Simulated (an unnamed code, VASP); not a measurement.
**Ba3Mn2O8 in two plane-wave programs**

Wanted: the spread between two codes on one cell, functional and k mesh.

Calculated with the unnamed code; plane waves, with VASP 6.6.1 beside it; single point at PBE, DFT+U.

In doubt: warnings of the run leave room for a lower electronic state, so energies may not be the lowest and differences between runs may mislead.

## (1) Set-up

Symmetry: R-3m, No. 166, trigonal system. Conventional cell: a = 5.711 Å, b = 5.711 Å, c = 21.444 Å, α = 90.00°, β = 90.00°, γ = 120.00°. Ba has 12 O at 2.76 to 3.30 Å nearest. Nearest to Ba lie 10 O at 2.62 to 2.91 Å. Nearest to Mn lie 4 O at 1.67 to 1.71 Å. Nearest to O lie 1 Mn at 1.71 Å and 4 Ba at 2.76 to 2.91 Å. O has 1 Mn at 1.67 Å and 4 Ba at 2.62 to 3.30 Å nearest. Farther neighbours and most contacts between anions are not listed.

As a file:

```xyz
13
Lattice="2.8554 1.6485 7.1479 -2.8554 1.6485 7.1479 0.0000 -3.2971 7.1479" Properties=species:S:1:pos:R:3 pbc="T T T"
Ba    0.0000    0.0000    0.0000
Ba    0.0000    0.0000    4.4372
Ba    0.0000    0.0000   17.0067
Mn    0.0000    0.0000    8.7294
Mn    0.0000    0.0000   12.7145
O     0.0000    1.5999   12.1239
O    -1.3856   -0.8000   12.1239
O     1.3856   -0.8000   12.1239
O     1.3856    0.8000    9.3199
O     0.0000   -1.5999    9.3199
O    -1.3856    0.8000    9.3199
O     0.0000    0.0000    7.0580
O     0.0000    0.0000   14.3858
```

## (2) VASP: single point, PBE, DFT+U

With cell and atoms fixed, the geometry can't cause a difference; cores, projectors, grids and the points listed under the comparison can.

Lines of VASP's logs that name or quote its potential files are left out.

The input, INCAR:

```
SYSTEM = Ba3Mn2O8
PREC = Normal
ENCUT = 480
EDIFF = 1E-06
NELM = 150
ISMEAR = -1
SIGMA = 0.05
LREAL = .FALSE.
ALGO = Normal
GGA = PE
NBANDS = 63
ISPIN = 2
MAGMOM = 0 0 0 4.5 4.5 0 0 0 0 0 0 0 0
LDAU = .TRUE.
LDAUTYPE = 2
LDAUL = -1 2 -1
LDAUU = 0 4 0
LDAUJ = 0 0 0
LDAUPRINT = 1
LASPH = .TRUE.
LMAXMIX = 4
LORBIT = 11
LWAVE = .FALSE.
LCHARG = .TRUE.
KPAR = 4
AMIX = 0.2
BMIX = 1E-04
AMIX_MAG = 0.8
BMIX_MAG = 1E-04
```

The input, POSCAR:

```
Ba3Mn2O8
1.0
    2.8553640000      1.6485451740      7.1479433333
   -2.8553640000      1.6485451740      7.1479433333
    0.0000000000     -3.2970903481      7.1479433333
Ba Mn O
3 2 8
Direct
    0.0000000000      0.0000000000      0.0000000000
    0.2069200000      0.2069200000      0.2069200000
    0.7930800000      0.7930800000      0.7930800000
    0.4070800000      0.4070800000      0.4070800000
    0.5929200000      0.5929200000      0.5929200000
    0.7271300000      0.7271300000      0.2418800000
    0.2418800000      0.7271300000      0.7271300000
    0.7271300000      0.2418800000      0.7271300000
    0.7581200000      0.2728700000      0.2728700000
    0.2728700000      0.2728700000      0.7581200000
    0.2728700000      0.7581200000      0.2728700000
    0.3291400000      0.3291400000      0.3291400000
    0.6708600000      0.6708600000      0.6708600000
```

The input, KPOINTS:

```
Automatic mesh
0
Gamma
6 6 6
0 0 0
```

Potentials, in the order of the species: Ba_sv, Mn_pv and O (PBE family, release 64).

On the command line:

```console
$ mpirun -np 4 vasp_std
```

Numbers of over 12 decimals in the logs are rounded to 6 here.

The program printed:

```text
[banner, memory and clock lines left out]
running    4 mpi-ranks, on    1 nodes
 distrk:  each k-point on    1 cores,    4 groups
 distr:  one band on    1 cores,    1 groups

 POSCAR found type information on POSCAR BaMnO
 POSCAR found :  3 types and      13 ions
 LDA part: xc-table for (Slater+PW92), standard interpolation
 POSCAR, INCAR and KPOINTS ok, starting setup
 FFT: planning ... GRIDC
 FFT: planning ... GRID_SOFT
 FFT: planning ... GRID
 WAVECAR not read
 entering main loop
       N       E                     dE             d eps       ncg     rms          rms(c)
DAV:   1     0.108964761156E+04    0.10896E+04   -0.52530E+04  8376   0.157E+03
DAV:   2     0.104370422166E+02   -0.10792E+04   -0.10311E+04  9613   0.420E+02
DAV:   3    -0.105912389400E+03   -0.11635E+03   -0.11495E+03  9655   0.149E+02
DAV:   4    -0.110236176835E+03   -0.43238E+01   -0.43038E+01 10888   0.269E+01
DAV:   5    -0.110401962858E+03   -0.16579E+00   -0.16566E+00 12254   0.477E+00    0.671E+01
DAV:   6    -0.847917882291E+02    0.25610E+02   -0.93225E+01 10581   0.660E+01    0.302E+01
DAV:   7    -0.859762169690E+02   -0.11844E+01   -0.25754E+01 10401   0.250E+01    0.252E+01
DAV:   8    -0.858197994216E+02    0.15642E+00   -0.19183E+00 11169   0.104E+01    0.165E+01
DAV:   9    -0.862355113103E+02   -0.41571E+00   -0.17384E+00 10057   0.136E+01    0.881E+00
DAV:  10    -0.858268896493E+02    0.40862E+00   -0.56130E-01  9779   0.900E+00    0.981E-01
DAV:  11    -0.858247228282E+02    0.21668E-02   -0.58284E-02  9528   0.116E+00    0.534E-01
DAV:  12    -0.858247894043E+02   -0.66576E-04   -0.11217E-02 11262   0.532E-01    0.314E-01
DAV:  13    -0.858248365873E+02   -0.47183E-04   -0.46216E-03 11321   0.402E-01    0.180E-01
DAV:  14    -0.858248377379E+02   -0.11506E-05   -0.11810E-03 10322   0.172E-01    0.927E-02
DAV:  15    -0.858248800645E+02   -0.42327E-04   -0.24282E-04 10069   0.772E-02    0.603E-02
DAV:  16    -0.858249371474E+02   -0.57083E-04   -0.88787E-05  9464   0.483E-02    0.231E-02
DAV:  17    -0.858249489575E+02   -0.11810E-04   -0.36207E-05  9946   0.281E-02    0.160E-02
DAV:  18    -0.858249496602E+02   -0.70271E-06   -0.72757E-06  9820   0.200E-02
   1 F= -.85824950E+02 E0= -.85824950E+02  d E =-.921599E-08  mag=     4.0000
```

From OUTCAR (step 2):

```text
ion  position               nearest neighbor table
   1  0.000  0.000  0.000-   6 2.76  10 2.76   8 2.76   9 2.76   7 2.76  11 2.76  13 3.30  12 3.30
                            13 3.30  13 3.30  12 3.30  12 3.30   4 3.66   5 3.66   4 3.66   5 3.66
   2  0.207  0.207  0.207-  12 2.62  11 2.83   9 2.83  10 2.83   8 2.91   7 2.91   6 2.91   6 2.91
                             7 2.91   8 2.91   5 3.49   5 3.49   5 3.49   3 3.72   3 3.72   3 3.72
   3  0.793  0.793  0.793-  13 2.62   8 2.83   7 2.83   6 2.83   9 2.91  11 2.91  10 2.91  10 2.91
                             9 2.91  11 2.91   4 3.49   4 3.49   4 3.49   2 3.72   2 3.72   2 3.72
   4  0.407  0.407  0.407-  12 1.67  11 1.71   9 1.71  10 1.71   3 3.49   3 3.49   3 3.49   1 3.66
                             1 3.66   1 3.66
   5  0.593  0.593  0.593-  13 1.67   8 1.71   7 1.71   6 1.71   2 3.49   2 3.49   2 3.49   1 3.66
                             1 3.66   1 3.66
   6  0.727  0.727  0.242-   5 1.71   1 2.76   3 2.83   2 2.91   2 2.91
   7  0.242  0.727  0.727-   5 1.71   1 2.76   3 2.83   2 2.91   2 2.91
   8  0.727  0.242  0.727-   5 1.71   1 2.76   3 2.83   2 2.91   2 2.91
   9  0.758  0.273  0.273-   4 1.71   1 2.76   2 2.83   3 2.91   3 2.91
  10  0.273  0.273  0.758-   4 1.71   1 2.76   2 2.83   3 2.91   3 2.91
  11  0.273  0.758  0.273-   4 1.71   1 2.76   2 2.83   3 2.91   3 2.91
  12  0.329  0.329  0.329-   4 1.67   2 2.62   1 3.30   1 3.30   1 3.30
  13  0.671  0.671  0.671-   5 1.67   3 2.62   1 3.30   1 3.30   1 3.30

  LATTYP: Found a trigonal (rhomboedric) cell.
 ALAT       =     7.8717151028
 COS(alpha) =     0.7368434282

 Subroutine GETGRP returns: Found 12 space group operations
 (whereof 12 operations were pure point group operations)

The static configuration has the point symmetry D_3d.

 Found     32 irreducible k-points:

   k-points           NKPTS =     32   k-points in BZ     NKDIM =     32   number of bands    NBANDS=     63

   dimension x,y,z NGX =    42 NGY =   42 NGZ =   42
   dimension x,y,z NGXF=    84 NGYF=   84 NGZF=   84

   ENCUT  =  480.0 eV  35.28 Ry    5.94 a.u.  14.06 14.06 14.06*2*pi/ulx,y,z

   NELECT =     104.0000    total number of electrons

 k-points in reciprocal lattice and weights: Automatic mesh
   0.00000000  0.00000000  0.00000000       0.005
   0.16666667  0.00000000 -0.00000000       0.028
   0.33333333  0.00000000  0.00000000       0.028
   0.50000000  0.00000000  0.00000000       0.014
   0.16666667  0.16666667 -0.00000000       0.028
   0.33333333  0.16666667  0.00000000       0.056
   0.50000000  0.16666667  0.00000000       0.056
  -0.33333333  0.16666667  0.00000000       0.056
  -0.16666667  0.16666667  0.00000000       0.028
[...]
-0.33333333  0.50000000  0.33333333       0.028
   0.50000000  0.50000000  0.50000000       0.005

atom =   4  type =  2  l = 2

 onsite density matrix

spin component  1

  0.7113  0.0000  0.0000 -0.2242 -0.0000
  0.0000  0.8025 -0.0000  0.0000 -0.2242
  0.0000 -0.0000  0.5315  0.0000 -0.0000
 -0.2242  0.0000  0.0000  0.8025  0.0000
 -0.0000 -0.2242 -0.0000  0.0000  0.7113

spin component  2

  0.3365 -0.0000  0.0000  0.0990  0.0000
 -0.0000  0.2988 -0.0000  0.0000  0.0990
  0.0000 -0.0000  0.4246  0.0000 -0.0000
  0.0990  0.0000  0.0000  0.2988  0.0000
  0.0000  0.0990 -0.0000  0.0000  0.3365

 occupancies and eigenvectors

  o =  0.2168  v =  0.0000  0.0000  0.0000  0.0000  0.0000  0.0000  0.7705  0.0000 -0.0000 -0.6375      0.0000  0.0000  0.0000  0.0000  0.0000  0.0000  0.0000  0.0000  0.0000  0.0000
  o =  0.2168  v =  0.0000  0.0000  0.0000  0.0000  0.0000 -0.6375  0.0000  0.0000  0.7705 -0.0000      0.0000  0.0000  0.0000  0.0000  0.0000  0.0000  0.0000  0.0000  0.0000  0.0000
  o =  0.4185  v =  0.0000  0.0000  0.0000  0.0000  0.0000  0.7705 -0.0000 -0.0000  0.6375 -0.0000      0.0000  0.0000  0.0000  0.0000  0.0000  0.0000  0.0000  0.0000  0.0000  0.0000
[...]
o =  0.9857  v =  0.0000 -0.7744 -0.0000  0.0000  0.6327  0.0000  0.0000  0.0000  0.0000  0.0000      0.0000  0.0000  0.0000  0.0000  0.0000  0.0000  0.0000  0.0000  0.0000  0.0000
  o =  0.9857  v =  0.6327  0.0000 -0.0000 -0.7744 -0.0000  0.0000  0.0000  0.0000  0.0000  0.0000      0.0000  0.0000  0.0000  0.0000  0.0000  0.0000  0.0000  0.0000  0.0000  0.0000

 average (electrostatic) potential at core
       1 -35.4020       2 -35.5818       3 -35.5818       4 -73.3650       5 -73.3650
       6 -72.0918       7 -72.0918       8 -72.0918       9 -72.0918      10 -72.0918
      11 -72.0918      12 -72.1683      13 -72.1683

 E-fermi :   3.2004

 spin component 1
 k-point     1 :       0.0000    0.0000    0.0000
  band No.  band energies     occupation
    ...
     50       1.1281      1.00000
     51       1.9961      1.00000
     52       1.9961      1.00000
     53       2.0129      1.00000
     54       2.0129      1.00000
     55       4.6059      0.00000
     56       4.7958      0.00000
     57       4.7958      0.00000
     58       4.8290      0.00000
     59       4.8290      0.00000
    ...

 k-point     2 :       0.1667    0.0000   -0.0000
  band No.  band energies     occupation
    ...
     50       1.0292      1.00000
     51       1.8801      1.00000
     52       1.9945      1.00000
     53       2.0391      1.00000
     54       2.1295      1.00000
     55       4.5716      0.00000
     56       4.6174      0.00000
     57       4.7087      0.00000
     58       4.7228      0.00000
     59       4.8014      0.00000
    ...

 k-point     3 :       0.3333    0.0000    0.0000
  band No.  band energies     occupation
    ...
     50       0.9966      1.00000
     51       1.6288      1.00000
     52       2.0541      1.00000
     53       2.1377      1.00000
     54       2.2574      1.00000
     55       4.2855      0.00000
     56       4.3702      0.00000
     57       4.6101      0.00000
     58       4.6120      0.00000
     59       4.7178      0.00000
    ...

 k-point     4 :       0.5000    0.0000    0.0000
  band No.  band energies     occupation
    ...
     50       0.9981      1.00000
     51       1.5092      1.00000
     52       2.0881      1.00000
     53       2.1924      1.00000
     54       2.3057      1.00000
     55       4.1527      0.00000
     56       4.2162      0.00000
     57       4.5610      0.00000
     58       4.6010      0.00000
     59       4.6700      0.00000
    ...

 k-point     5 :       0.1667    0.1667   -0.0000
  band No.  band energies     occupation
    ...
     50       1.0285      1.00000
     51       1.8965      1.00000
     52       2.0136      1.00000
     53       2.0613      1.00000
     54       2.0650      1.00000
     55       4.5564      0.00000
     56       4.5953      0.00000
     57       4.6864      0.00000
     58       4.7335      0.00000
     59       4.7659      0.00000
    ...

 k-point     6 :       0.3333    0.1667    0.0000
  band No.  band energies     occupation
    ...
     50       0.9959      1.00000
     51       1.7493      1.00000
     52       2.0276      1.00000
     53       2.0895      1.00000
     54       2.1752      1.00000
     55       4.3609      0.00000
     56       4.4397      0.00000
     57       4.5766      0.00000
     58       4.6559      0.00000
     59       4.7107      0.00000
    ...

  Total        4.7569977      4.7569977      6.1905956      0.0000000     -0.0000000      0.0000000
  in kB       37.7527719     37.7527719     49.1301776      0.0000000     -0.0000000      0.0000000
  external PRESSURE =      41.5452405 kB  Pullay stress =       0.0000000 kB

  energy-cutoff  :      480.00
  volume of cell :      201.88
      direct lattice vectors                 reciprocal lattice vectors
     2.855364000  1.648545174  7.147943333     0.175109023  0.101099241  0.046633461
    -2.855364000  1.648545174  7.147943333    -0.175109023  0.101099241  0.046633461
     0.000000000 -3.297090348  7.147943333     0.000000000 -0.202198483  0.046633461

 POSITION                                       TOTAL-FORCE (eV/Angst)
 -----------------------------------------------------------------------------------
      0.00000      0.00000      0.00000         0.000000      0.000000     -0.000000
      0.00000     -0.00000      4.43716         0.000000      0.000000     -0.008105
      0.00000     -0.00000     17.00667         0.000000     -0.000000      0.008105
      0.00000     -0.00000      8.72935         0.000000     -0.000000      0.320638
      0.00000     -0.00000     12.71448         0.000000      0.000000     -0.320638
      0.00000      1.59991     12.12391         0.000000      0.244527     -0.094317
     -1.38557     -0.79996     12.12391        -0.211766     -0.122263     -0.094317
      1.38557     -0.79996     12.12391         0.211766     -0.122263     -0.094317
      1.38557      0.79996      9.31992         0.211766      0.122263      0.094317
      0.00000     -1.59991      9.31992         0.000000     -0.244527      0.094317
     -1.38557      0.79996      9.31992        -0.211766      0.122263      0.094317
      0.00000     -0.00000      7.05802         0.000000      0.000000     -0.581966
      0.00000     -0.00000     14.38581         0.000000     -0.000000      0.581966
 -----------------------------------------------------------------------------------
    total drift:                               -0.000000      0.000000      0.000000

  FREE ENERGIE OF THE ION-ELECTRON SYSTEM (eV)
  ---------------------------------------------------
  free  energy   TOTEN  =       -85.8249496602 eV

  energy  without entropy=      -85.8249496510  energy(sigma->0) =      -85.82494966

 total charge
# of ion       s       p       d       tot
------------------------------------------
    1        1.997   5.635   0.246   7.878
    2        2.000   5.635   0.267   7.902
    3        2.000   5.635   0.267   7.902
    4        0.491   6.595   5.206  12.292
    5        0.491   6.595   5.206  12.292
    6        1.581   3.419   0.000   5.000
    7        1.581   3.419   0.000   5.000
    8        1.581   3.419   0.000   5.000
    9        1.581   3.419   0.000   5.000
   10        1.581   3.419   0.000   5.000
   11        1.581   3.419   0.000   5.000
   12        1.585   3.404   0.000   4.989
   13        1.585   3.404   0.000   4.989
--------------------------------------------------
tot         19.636  57.417  11.191  88.243

 magnetization (x)
# of ion       s       p       d       tot
------------------------------------------
    1        0.002   0.001   0.006   0.009
    2        0.001  -0.001   0.006   0.005
    3        0.001  -0.001   0.006   0.005
    4        0.008   0.002   1.864   1.874
    5        0.008   0.002   1.864   1.874
    6        0.000   0.010   0.000   0.010
    7        0.000   0.010   0.000   0.010
    8        0.000   0.010   0.000   0.010
    9        0.000   0.010   0.000   0.010
   10        0.000   0.010   0.000   0.010
   11        0.000   0.010   0.000   0.010
   12        0.000   0.002   0.000   0.002
   13        0.000   0.002   0.000   0.002
--------------------------------------------------
tot          0.021   0.064   3.745   3.830

[... 6 further parts left out ...]
```

The run ends at a pressure of 4.15 GPa, with forces up to 0.58 eV/Å.

[end of part 1 of 2]

[Lines on the potential files, build, host, timing and source positions are cut from VASP's logs without a mark.]

[Logs are printed without paths, hosts, clocks, repeated set-up lines and the standing remarks that a program may print on its own settings, such as how far it seeks lower states.]

[Hosts, paths, dates, database ids (printed as entryN), source tags and the programs' standing remarks are cut or masked in the printed files.]
